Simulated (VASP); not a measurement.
# LaS (Fm-3m) in VASP: single point with PBEsol

Aim: the single point of LaS with PBEsol.

Program: VASP 6.6.1. These are calculated values, not measurements. Logs are shortened: lines on timing, memory, paths and dates and some standing lists are left out, and cuts for length are marked.

### 1 The cell of the first run

Symmetry: Fm-3m, No. 225, cubic system. Conventional cell: a = 5.805 Å, b = 5.805 Å, c = 5.805 Å, α = 90.00°, β = 90.00°, γ = 90.00°. Within 3.8 Å of La (site symmetry m-3m) lie 6 S at 2.90 Å. Within 3.8 Å of S (site symmetry m-3m) lie 6 La at 2.90 Å.

### 2 Single point, PBEsol

File INCAR:

```
SYSTEM = LaS
PREC = Accurate ; ENCUT = 520
EDIFF = 1E-6 ; ISMEAR = 0
SIGMA = 0.1 ; LREAL = .False.
LASPH = .True. ; NELM = 100
ALGO = Normal ; ISIF = 2
LWAVE = .False. ; LCHARG = .False.
GGA = PS ; NBANDS = 16
ISYM = 0
```

File KPOINTS:

```
Automatic mesh
0
Gamma
  9 9 12
  0 0 0
```

File POSCAR:

```
LaS
1.0
    4.1049125969      0.0000000000      0.0000000000
    0.0000000000      4.1049125969      0.0000000000
    2.0524562984      2.0524562984      2.9026115334
La S
1 1
Direct
    0.0000000000      0.0000000000      0.0000000000
    0.5000000000      0.5000000000      0.0000000000
```

Potentials or basis: VASP PAW PBE potentials, release 64 (La, S).

Command:

```console
$ cat potpaw_PBE.64/La/POTCAR potpaw_PBE.64/S/POTCAR > POTCAR
$ mpirun -np 1 vasp_std > vasp.out
```

OUTCAR:

```text
SYSTEM = LaS
   PREC = Accurate
   ENCUT = 520
   EDIFF = 1E-6
   ISMEAR = 0
   LREAL = .False.
   LASPH = .True.
   NELM = 100
   ISIF = 2
   GGA = PS
   ISYM = 0

 ion  position               nearest neighbor table
   1  0.000  0.000  0.000-   2 2.90   2 2.90   2 2.90   2 2.90   2 2.90   2 2.90
   2  0.500  0.500  0.000-   1 2.90   1 2.90   1 2.90   1 2.90   1 2.90   1 2.90

IMPORTANT INFORMATION: All symmetrisations will be switched off!
NOSYMM: (Re-)initialisation of all symmetry stuff for point group C_1.

----------------------------------------------------------------------------------------

                                     Primitive cell

  volume of cell :      48.9099

  direct lattice vectors                    reciprocal lattice vectors
     4.104912597  0.000000000  0.000000000     0.243610546  0.000000000 -0.172258669
     0.000000000  4.104912597  0.000000000     0.000000000  0.243610546 -0.172258669
     2.052456298  2.052456298  2.902611533     0.000000000  0.000000000  0.344517338

  length of vectors
     4.104912597  4.104912597  4.104912597     0.298360767  0.298360767  0.344517338

  position of ions in fractional coordinates (direct lattice)
     0.000000000  0.000000000  0.000000000
     0.500000000  0.500000000  0.000000000

  ion indices of the primitive-cell ions
   primitive index   ion index
                 1           1
                 2           2

----------------------------------------------------------------------------------------

 KPOINTS: Automatic mesh

Automatic generation of k-mesh.
 Grid dimensions read from file:
 generate k-points for:    9    9   12

 Generating k-lattice:

  Cartesian coordinates                     Fractional coordinates (reciprocal lattice)
     0.027067838  0.000000000 -0.019139852     0.111111111  0.000000000 -0.000000000
     0.000000000  0.027067838 -0.019139852     0.000000000  0.111111111 -0.000000000
     0.000000000  0.000000000  0.028709778     0.000000000  0.000000000  0.083333333

  Length of vectors
     0.033151196  0.033151196  0.028709778

  Shift w.r.t. Gamma in fractional coordinates (k-lattice)
     0.000000000  0.000000000  0.000000000

 -----------------------------------------------------------------------------
|                                                                             |
|           W    W    AA    RRRRR   N    N  II  N    N   GGGG   !!!           |
|           W    W   A  A   R    R  NN   N  II  NN   N  G    G  !!!           |
|           W    W  A    A  R    R  N N  N  II  N N  N  G       !!!           |
|           W WW W  AAAAAA  RRRRR   N  N N  II  N  N N  G  GGG   !            |
|           WW  WW  A    A  R   R   N   NN  II  N   NN  G    G                |
|           W    W  A    A  R    R  N    N  II  N    N   GGGG   !!!           |
|                                                                             |
|     Your reciprocal lattice and k-lattice belong to different lattice       |
|     classes:                                                                |
|                                                                             |
|        The reciprocal lattice is body-centered cubic,                       |
|        whereas your k-lattice is base-centered monoclinic.                  |
|                                                                             |
|     Results are often still useful ...                                      |
|                                                                             |
 -----------------------------------------------------------------------------

 WARNING: IBZKPT: internal override: KBLOWUP is changed to .FALSE.
      ... skipping the blow-up phase ...

 Subroutine IBZKPT returns following result:
 ===========================================

 Found    487 irreducible k-points:

 Following reciprocal coordinates:
            Coordinates               Weight
  0.000000  0.000000  0.000000      1.000000
  0.111111  0.000000  0.000000      2.000000
  0.222222  0.000000 -0.000000      2.000000
  0.333333  0.000000  0.000000      2.000000
  0.444444  0.000000 -0.000000      2.000000
  0.000000  0.111111  0.000000      2.000000
[... 16 lines left out ...]
 -0.111111  0.222222 -0.000000      2.000000
  0.000000  0.333333  0.000000      2.000000
 [... further k-points ...]
   k-points           NKPTS =    487   k-points in BZ     NKDIM =    487   number of bands    NBANDS=     16
   number of dos      NEDOS =    301   number of ions     NIONS =      2
   total plane-waves  NPLWV =  32768
   dimension x,y,z NGX =    32 NGY =   32 NGZ =   32
   dimension x,y,z NGXF=    64 NGYF=   64 NGZF=   64
   ions per type =               1   1
   NGX,Y,Z   is equivalent  to a cutoff of  12.96, 12.96, 12.96 a.u.
   NGXF,Y,Z  is equivalent  to a cutoff of  25.92, 25.92, 25.92 a.u.
 SYSTEM =  LaS
   PREC   = accura    normal or accurate (medium, high low for compatibility)
   ISTART =      0    job   : 0-new  1-cont  2-samecut
   ICHARG =      2    charge: 1-file 2-atom 10-const
   ISPIN  =      1    spin polarized calculation?
   LNONCOLLINEAR =      F non collinear calculations
   LSORBIT =      F    spin-orbit coupling
   LASPH  =      T    aspherical Exc in radial PAW
   ENCUT  =  520.0 eV  38.22 Ry    6.18 a.u.   7.63  7.63  7.63*2*pi/ulx,y,z
   NELM   =    100;   NELMIN=  2; NELMDL= -5     # of ELM steps
   EDIFF  = 0.1E-05   stopping-criterion for ELM
   LREAL  =      F    real-space projection
   EDIFFG = 0.1E-04   stopping-criterion for IOM
   NSW    =      0    number of steps for IOM
   IBRION =     -1    ionic relax: 0-MD 1-quasi-New 2-CG
   NFREE  =      0    steps in history (QN), initial steepest desc. (CG)
   ISIF   =      2    stress and relaxation
   ISYM   =      0    0-nonsym 1-usesym 2-fastsym
   POTIM  = 0.5000    time-step for ionic-motion
   TEBEG  =    0.0;   TEEND  =   0.0 temperature during run
   PSTRESS=    0.0 pullay stress
   NELECT =      17.0000    total number of electrons
   NUPDOWN=      -1.0000    fix difference up-down
   EMIN   =  10.00;   EMAX   =-10.00  energy-range for DOS
   EFERMI =   0.00;   METHOD = LEGACY
   ISMEAR =     0;   SIGMA  =   0.10  broadening in eV -4-tet -1-fermi 0-gaus
   EFERMI_NEDOS =   21; number of points for ismear=-14 and -15
   IALGO  =     38    algorithm
   IMIX   =      4    mixing-type and parameters
     AMIX     =   0.40;   BMIX     =  1.00
     AMIX_MAG =   1.60;   BMIX_MAG =  1.00
  volume/ion in A,a.u.               =      24.45       165.03
  Fermi-wavevector in a.u.,A,eV,Ry     =   1.151045  2.175159 18.026415  1.324904
  Thomas-Fermi vector in A             =   2.287705
   LORBIT       =      0    0 simple, 1 ext, 2 COOP (PROOUT), +10 PAW based schemes
   GGA     = PS    functional components
   LHFCALC =     F    Hartree Fock is set to
   AEXX    =    0.0000 exact exchange contribution
   IVDW    =     0    specifies the selected vdW correction
   LEPSILON=     F    determine dielectric tensor
   LRPA    =     F    only Hartree local field effects (RPA)
 non-spin polarized calculation
 Gauss-broadening in eV      SIGMA  =   0.10
  energy-cutoff  :      520.00
  volume of cell :       48.91
 maximum number of plane-waves:      1363
   NGX = 15   NGY = 15   NGZ = 15

 number of electron      17.0000000 magnetization

 Free energy of the ion-electron system (eV)
  ---------------------------------------------------
  ext. energy  EPLUGINS =         0.00000000
  ---------------------------------------------------
  free energy    TOTEN  =       -14.20672029 eV

  energy without entropy =      -14.20203877  energy(sigma->0) =      -14.20437953

 E-fermi :   9.0317     XC(G=0): -10.3534

 val. band max:        8.9761970691   @ k =   0.1111   0.1111   0.2500
 cond. band min:       9.0337849663   @ k =   0.2222   0.4444   0.1667
 fundamental gap:      0.0575878972
 Fermi energy:         9.0317239680

 k-point     1 :       0.0000    0.0000    0.0000
  band No.  band energies     occupation
      1     -23.9139      2.00000
      2      -7.4192      2.00000
      3      -7.4178      2.00000
      4      -7.4173      2.00000
      5      -4.8778      2.00000
      6       5.7916      2.00000
[... 8 lines left out ...]
     15      10.6594      0.00000
     16      11.2893      0.00000

 k-point     2 :       0.1111    0.0000    0.0000
  band No.  band energies     occupation
      1     -23.9037      2.00000
      2      -7.6488      2.00000
      3      -7.4261      2.00000
      4      -7.4250      2.00000
      5      -4.6171      2.00000
      6       5.3632      2.00000
[... 8 lines left out ...]
     15      11.1523      0.00000
     16      11.2910      0.00000

 k-point     3 :       0.2222    0.0000   -0.0000
  band No.  band energies     occupation
      1     -23.8777      2.00000
      2      -8.1087      2.00000
      3      -7.4449      2.00000
      4      -7.4438      2.00000
      5      -4.0764      2.00000
      6       4.5027      2.00000
[... 8 lines left out ...]
     15      11.2960      0.00000
     16      11.4517      0.00000

 k-point     4 :       0.3333    0.0000    0.0000
  band No.  band energies     occupation
      1     -23.8478      2.00000
      2      -8.5198      2.00000
      3      -7.4659      2.00000
      4      -7.4648      2.00000
      5      -3.5615      2.00000
      6       3.7163      2.00000
[... 8 lines left out ...]
     15      11.3018      0.00000
     16      11.7587      0.00000
[... 324 lines left out ...]
 k-point    22 :      -0.2222    0.2222    0.0000
  band No.  band energies     occupation
      1     -23.8662      2.00000
      2      -8.0133      2.00000
      3      -7.5478      2.00000
      4      -7.5464      2.00000
      5      -4.1943      2.00000
      6       4.0974      2.00000
[... 8 lines left out ...]
     15      11.3577      0.00000
     16      11.4504      0.00000

 k-point    23 :      -0.1111    0.2222   -0.0000
  band No.  band energies     occupation
      1     -23.8797      2.00000
      2      -7.9829      2.00000
      3      -7.4905      2.00000
      4      -7.4692      2.00000
      5      -4.2024      2.00000
      6       4.3454      2.00000
[... 8 lines left out ...]
     15      11.2993      0.00000
     16      11.4017      0.00000

 k-point    24 :       0.0000    0.3333    0.0000
  band No.  band energies     occupation
      1     -23.8478      2.00000
      2      -8.5198      2.00000
      3      -7.4659      2.00000
      4      -7.4648      2.00000
      5      -3.5615      2.00000
      6       3.7163      2.00000
[... 8 lines left out ...]
     15      11.3018      0.00000
     16      11.7586      0.00000

 [... further k-points ...]
[... 5 lines left out ...]
  --------------------------------------------------------------------------------------
  -------------------------------------------------------------------------------------
  Total       -0.0475866     -0.0475818     -0.0084595     -0.0022375     -0.0008866     -0.0008929
  in kB       -1.5588279     -1.5586705     -0.2771131     -0.0732970     -0.0290426     -0.0292498
  external PRESSURE =      -1.1315372 kB  Pullay stress =       0.0000000 kB

 VOLUME and BASIS-vectors are now :
 -----------------------------------------------------------------------------
  energy-cutoff  :      520.00
  volume of cell :       48.91
      direct lattice vectors                 reciprocal lattice vectors
     4.104912597  0.000000000  0.000000000     0.243610546  0.000000000 -0.172258669
     0.000000000  4.104912597  0.000000000     0.000000000  0.243610546 -0.172258669
     2.052456298  2.052456298  2.902611533     0.000000000  0.000000000  0.344517338

 POSITION                                       TOTAL-FORCE (eV/Angst)
 -----------------------------------------------------------------------------------
      0.00000      0.00000      0.00000         0.000001      0.000001     -0.000000
      2.05246      2.05246      0.00000        -0.000001     -0.000001      0.000000
 -----------------------------------------------------------------------------------
    total drift:                               -0.000001     -0.000000      0.000001

  FREE ENERGIE OF THE ION-ELECTRON SYSTEM (eV)
  ---------------------------------------------------
  free  energy   TOTEN  =       -14.2067202892 eV

  energy  without entropy=      -14.2020387712  energy(sigma->0) =      -14.20437953
```

Run time: 19 min. Hardware: 1 thread of AMD EPYC, shared host; peak memory 0.52 GiB.

Results:

```yaml
Free_energy: -14.2067 eV
Pressure: -0.1 GPa
```

Caveat: the PAW data sets were made with another functional, which shifts forces and pressure a little; spin-orbit coupling is left out, which moves the levels of the heavy elements.
